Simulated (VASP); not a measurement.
# NbTe4 (P4cc) in VASP: notebook, part 2 of 2

VASP 6.6.1.

## Step 3: Single point, LDA

Input file INCAR:

```
SYSTEM = NbTe4
  PREC = Accurate
  ENCUT = 520
  EDIFF = 1E-7
  ISMEAR = -1
  SIGMA = 0.05
  LREAL = .False.
  LASPH = .True.
  NELM = 100
  ALGO = Normal
  ISIF = 2
  LWAVE = .False.
  LCHARG = .True.
  LELF = .True.
  LVHAR = .True.
  NBANDS = 48
```

Input file KPOINTS:

```
regular mesh
0
Gamma
  4 4 4
  0 0 0
```

Input file POSCAR:

```
NbTe4
1.0
    6.5510000000      0.0000000000      0.0000000000
    0.0000000000      6.5510000000      0.0000000000
    0.0000000000      0.0000000000      6.8470000000
Te Nb
8 2
Direct
    0.6722000000      0.8560000000      0.5000000000
    0.1440000000      0.6722000000      0.5000000000
    0.3278000000      0.1440000000      0.5000000000
    0.8560000000      0.3278000000      0.5000000000
    0.3278000000      0.8560000000      0.0000000000
    0.8560000000      0.6722000000      0.0000000000
    0.6722000000      0.1440000000      0.0000000000
    0.1440000000      0.3278000000      0.0000000000
    0.0000000000      0.0000000000      0.7350000000
    0.0000000000      0.0000000000      0.2350000000
```

Potentials or basis: VASP PAW LDA potentials, release 64 (Te, Nb_sv).

Run with:

```sh
> cat potpaw_LDA.64/Te/POTCAR potpaw_LDA.64/Nb_sv/POTCAR > POTCAR
> mpirun -np 1 vasp_std > vasp.out
```

OUTCAR:

```text
SYSTEM = NbTe4
   PREC = Accurate
   ENCUT = 520
   EDIFF = 1E-7
   ISMEAR = -1
   LREAL = .False.
   LASPH = .True.
   NELM = 100
   ISIF = 2

 ion  position               nearest neighbor table
   1  0.672  0.856  0.500-   9 2.84   3 2.94  10 2.97   2 3.32   4 3.32   4 3.66   2 3.66
   2  0.144  0.672  0.500-   9 2.84   4 2.94  10 2.97   3 3.32   1 3.32   1 3.66   3 3.66
   3  0.328  0.144  0.500-   9 2.84   1 2.94  10 2.97   2 3.32   4 3.32   2 3.66   4 3.66
   4  0.856  0.328  0.500-   9 2.84   2 2.94  10 2.97   1 3.32   3 3.32   1 3.66   3 3.66
   5  0.328  0.856  0.000-  10 2.84   7 2.94   9 2.97   6 3.32   8 3.32   6 3.66   8 3.66
   6  0.856  0.672  0.000-  10 2.84   8 2.94   9 2.97   7 3.32   5 3.32   7 3.66   5 3.66
   7  0.672  0.144  0.000-  10 2.84   5 2.94   9 2.97   6 3.32   8 3.32   6 3.66   8 3.66
   8  0.144  0.328  0.000-  10 2.84   6 2.94   9 2.97   5 3.32   7 3.32   5 3.66   7 3.66
   9  0.000  0.000  0.735-   1 2.84   2 2.84   3 2.84   4 2.84   5 2.97   6 2.97   7 2.97   8 2.97

  10  0.000  0.000  0.235-   5 2.84   6 2.84   7 2.84   8 2.84   1 2.97   2 2.97   3 2.97   4 2.97

  LATTYP: Found a simple tetragonal cell.
 ALAT       =     6.5510000000
 C/A-ratio  =     1.0451839414

  Lattice vectors:

 A1 = (   6.5510000000,   0.0000000000,   0.0000000000)
 A2 = (   0.0000000000,   6.5510000000,   0.0000000000)
 A3 = (   0.0000000000,   0.0000000000,   6.8470000000)

Analysis of symmetry for initial positions (statically):
=====================================================================
 Subroutine PRICEL returns:
 Original cell was already a primitive cell.

 Routine SETGRP: Setting up the symmetry group for a
 simple tetragonal supercell.

 Subroutine GETGRP returns: Found  8 space group operations
 (whereof  4 operations were pure point group operations)
 out of a pool of 16 trial point group operations.

The static configuration has the point symmetry     .
 The point group associated with its full space group is C_4v.

Analysis of symmetry for dynamics (positions and initial velocities):
=====================================================================
 Subroutine PRICEL returns:
 Original cell was already a primitive cell.

 Routine SETGRP: Setting up the symmetry group for a
 simple tetragonal supercell.

 Subroutine GETGRP returns: Found  8 space group operations
 (whereof  4 operations were pure point group operations)
 out of a pool of 16 trial point group operations.

The dynamic configuration has the point symmetry C_4v.
 The point group associated with its full space group is C_4v.

 Subroutine INISYM returns: Found  8 space group operations
 (whereof  4 operations are pure point group operations),
 and found     1 'primitive' translations

----------------------------------------------------------------------------------------

                                     Primitive cell

  volume of cell :     293.8431

  direct lattice vectors                    reciprocal lattice vectors
     6.551000000  0.000000000  0.000000000     0.152648451  0.000000000  0.000000000
     0.000000000  6.551000000  0.000000000     0.000000000  0.152648451  0.000000000
     0.000000000  0.000000000  6.847000000     0.000000000  0.000000000  0.146049365

  length of vectors
[... 72 lines left out ...]
  0.500000  0.500000  0.500000      1.000000
   k-points           NKPTS =     18   k-points in BZ     NKDIM =     18   number of bands    NBANDS=     48
   number of dos      NEDOS =    301   number of ions     NIONS =     10
   total plane-waves  NPLWV = 135000
   dimension x,y,z NGX =    50 NGY =   50 NGZ =   54
   dimension x,y,z NGXF=   100 NGYF=  100 NGZF=  108
   ions per type =               8   2
   NGX,Y,Z   is equivalent  to a cutoff of  12.69, 12.69, 13.11 a.u.
   NGXF,Y,Z  is equivalent  to a cutoff of  25.38, 25.38, 26.22 a.u.
 SYSTEM =  NbTe4
   PREC   = accura    normal or accurate (medium, high low for compatibility)
   ISTART =      0    job   : 0-new  1-cont  2-samecut
   ICHARG =      2    charge: 1-file 2-atom 10-const
   ISPIN  =      1    spin polarized calculation?
   LNONCOLLINEAR =      F non collinear calculations
   LSORBIT =      F    spin-orbit coupling
   LASPH  =      T    aspherical Exc in radial PAW
   ENCUT  =  520.0 eV  38.22 Ry    6.18 a.u.  12.18 12.18 12.73*2*pi/ulx,y,z
   NELM   =    100;   NELMIN=  2; NELMDL= -5     # of ELM steps
   EDIFF  = 0.1E-06   stopping-criterion for ELM
   LREAL  =      F    real-space projection
   EDIFFG = 0.1E-05   stopping-criterion for IOM
   NSW    =      0    number of steps for IOM
   IBRION =     -1    ionic relax: 0-MD 1-quasi-New 2-CG
   NFREE  =      0    steps in history (QN), initial steepest desc. (CG)
   ISIF   =      2    stress and relaxation
   ISYM   =      2    0-nonsym 1-usesym 2-fastsym
   POTIM  = 0.5000    time-step for ionic-motion
   TEBEG  =    0.0;   TEEND  =   0.0 temperature during run
   PSTRESS=    0.0 pullay stress
   NELECT =      74.0000    total number of electrons
   NUPDOWN=      -1.0000    fix difference up-down
   EMIN   =  10.00;   EMAX   =-10.00  energy-range for DOS
   EFERMI =   0.00;   METHOD = LEGACY
   ISMEAR =    -1;   SIGMA  =   0.05  broadening in eV -4-tet -1-fermi 0-gaus
   EFERMI_NEDOS =   21; number of points for ismear=-14 and -15
   IALGO  =     38    algorithm
   IMIX   =      4    mixing-type and parameters
     AMIX     =   0.40;   BMIX     =  1.00
     AMIX_MAG =   1.60;   BMIX_MAG =  1.00
  volume/ion in A,a.u.               =      29.38       198.30
  Fermi-wavevector in a.u.,A,eV,Ry     =   1.033825  1.953645 14.541818  1.068793
  Thomas-Fermi vector in A             =   2.168090
   LORBIT       =      0    0 simple, 1 ext, 2 COOP (PROOUT), +10 PAW based schemes
   GGA     = CA    functional components
   LHFCALC =     F    Hartree Fock is set to
   AEXX    =    0.0000 exact exchange contribution
   IVDW    =     0    specifies the selected vdW correction
   LEPSILON=     F    determine dielectric tensor
   LRPA    =     F    only Hartree local field effects (RPA)
 non-spin polarized calculation
  energy-cutoff  :      520.00
  volume of cell :      293.84
 maximum number of plane-waves:      7956
 NGX is ok and might be reduce to    50
   NGX = 25   NGY = 25   NGZ = 25

 number of electron      74.0000010 magnetization

 Free energy of the ion-electron system (eV)
  ---------------------------------------------------
  ext. energy  EPLUGINS =         0.00000000
  ---------------------------------------------------
  free energy    TOTEN  =       -56.08153239 eV

  energy without entropy =      -56.04510134  energy(sigma->0) =      -56.06331686

 E-fermi :   7.2010     XC(G=0):  -9.8655

 val. band max:        7.1986405419   @ k =   0.5000   0.5000   0.0000
 cond. band min:       7.2500554644   @ k =   0.5000   0.2500   0.5000
 fundamental gap:      0.0514149225
 Fermi energy:         7.2010018913

 k-point     1 :       0.0000    0.0000    0.0000
  band No.  band energies     occupation
      1     -48.1281      2.00000
      2     -48.1154      2.00000
      3     -24.4999      2.00000
      4     -24.3619      2.00000
      5     -24.3619      2.00000
      6     -24.3345      2.00000
[... 907 lines left out ...]
     47       9.1521      0.00000
     48       9.1521      0.00000

------------------------ aborting loop because EDIFF is reached ----------------------------------------

  FORCE on cell =-STRESS in cart. coord.  units (eV):
  Direction    XX          YY          ZZ          XY          YZ          ZX
  --------------------------------------------------------------------------------------
  -------------------------------------------------------------------------------------
  Total       -6.1023335     -6.1023335     -5.6241356      0.0000000      0.0000000      0.0000000
  in kB      -33.2729262    -33.2729262    -30.6655559      0.0000000      0.0000000      0.0000000
  external PRESSURE =     -32.4038028 kB  Pullay stress =       0.0000000 kB

 VOLUME and BASIS-vectors are now :
 -----------------------------------------------------------------------------
  energy-cutoff  :      520.00
  volume of cell :      293.84
      direct lattice vectors                 reciprocal lattice vectors
     6.551000000  0.000000000  0.000000000     0.152648451  0.000000000  0.000000000
     0.000000000  6.551000000  0.000000000     0.000000000  0.152648451  0.000000000
     0.000000000  0.000000000  6.847000000     0.000000000  0.000000000  0.146049365

 POSITION                                       TOTAL-FORCE (eV/Angst)
 -----------------------------------------------------------------------------------
      4.40358      5.60766      3.42350         0.315776      0.157761     -0.264069
      0.94334      4.40358      3.42350        -0.157761      0.315776     -0.264069
      2.14742      0.94334      3.42350        -0.315776     -0.157761     -0.264069
      5.60766      2.14742      3.42350         0.157761     -0.315776     -0.264069
      2.14742      5.60766      0.00000        -0.315776      0.157761     -0.264069
      5.60766      4.40358      0.00000         0.157761      0.315776     -0.264069
      4.40358      0.94334      0.00000         0.315776     -0.157761     -0.264069
      0.94334      2.14742      0.00000        -0.157761     -0.315776     -0.264069
      0.00000      0.00000      5.03254        -0.000000     -0.000000      1.056278
      0.00000      0.00000      1.60904        -0.000000     -0.000000      1.056278
 -----------------------------------------------------------------------------------
    total drift:                               -0.000000      0.000000      0.000269

  FREE ENERGIE OF THE ION-ELECTRON SYSTEM (eV)
  ---------------------------------------------------
  free  energy   TOTEN  =       -56.0815323922 eV

  energy  without entropy=      -56.0451013361  energy(sigma->0) =      -56.06331686
```

It took 7 min on 1 thread of AMD EPYC 7R43 (Zen 3), shared host; peak memory 0.37 GiB.

Results:

```
Free energy            : -56.0815 eV
Pressure               : -3.2 GPa
Largest force          : 1.056 eV/Å
Band gap on the k mesh : zero (band 37 reaches 7.48 eV, above the bottom of band 38 at 6.98 eV)
```

Forces in eV/Å, atoms in the order of the input:
```
Te   0.316  0.158 -0.264
Te  -0.158  0.316 -0.264
Te  -0.316 -0.158 -0.264
Te   0.158 -0.316 -0.264
Te  -0.316  0.158 -0.264
Te   0.158  0.316 -0.264
Te   0.316 -0.158 -0.264
Te  -0.158 -0.316 -0.264
Nb   0.000  0.000  1.056
Nb   0.000  0.000  1.056
```

Stress tensor (GPa, compression positive):
```
-3.33  0.00  0.00
 0.00 -3.33  0.00
 0.00  0.00 -3.07
```

Levels at points of the mesh, in eV from the Fermi level:
```csv
k point,band 33,band 34,band 35,band 36,band 37,band 38,band 39,band 40,band 41,band 42
"(0.00, 0.00, 0.00)",-1.47,-1.46,-1.46,-0.53,-0.17,0.74,0.74,1.05,1.31,1.46
"(0.50, 0.00, 0.00)",-1.54,-1.39,-1.34,-1.18,-0.29,0.44,0.49,0.69,0.86,1.12
"(0.50, 0.50, 0.00)",-1.93,-1.79,-1.67,-1.67,-1.25,0.00,0.66,1.24,1.47,1.59
"(0.00, 0.00, 0.50)",-2.26,-2.26,-0.95,-0.95,0.14,0.14,0.95,0.95,1.22,1.22
"(0.50, 0.00, 0.50)",-1.54,-1.54,-0.98,-0.98,0.28,0.28,0.41,0.41,0.45,0.45
"(0.50, 0.50, 0.50)",-1.83,-1.83,-1.83,-1.83,-0.22,-0.22,0.59,0.59,0.79,0.79
```

Caveat: spin-orbit coupling is left out, which moves the levels of the heavy elements; forces of over 1 eV/Å act on the atoms, so gaps and moduli don't describe the material at rest.
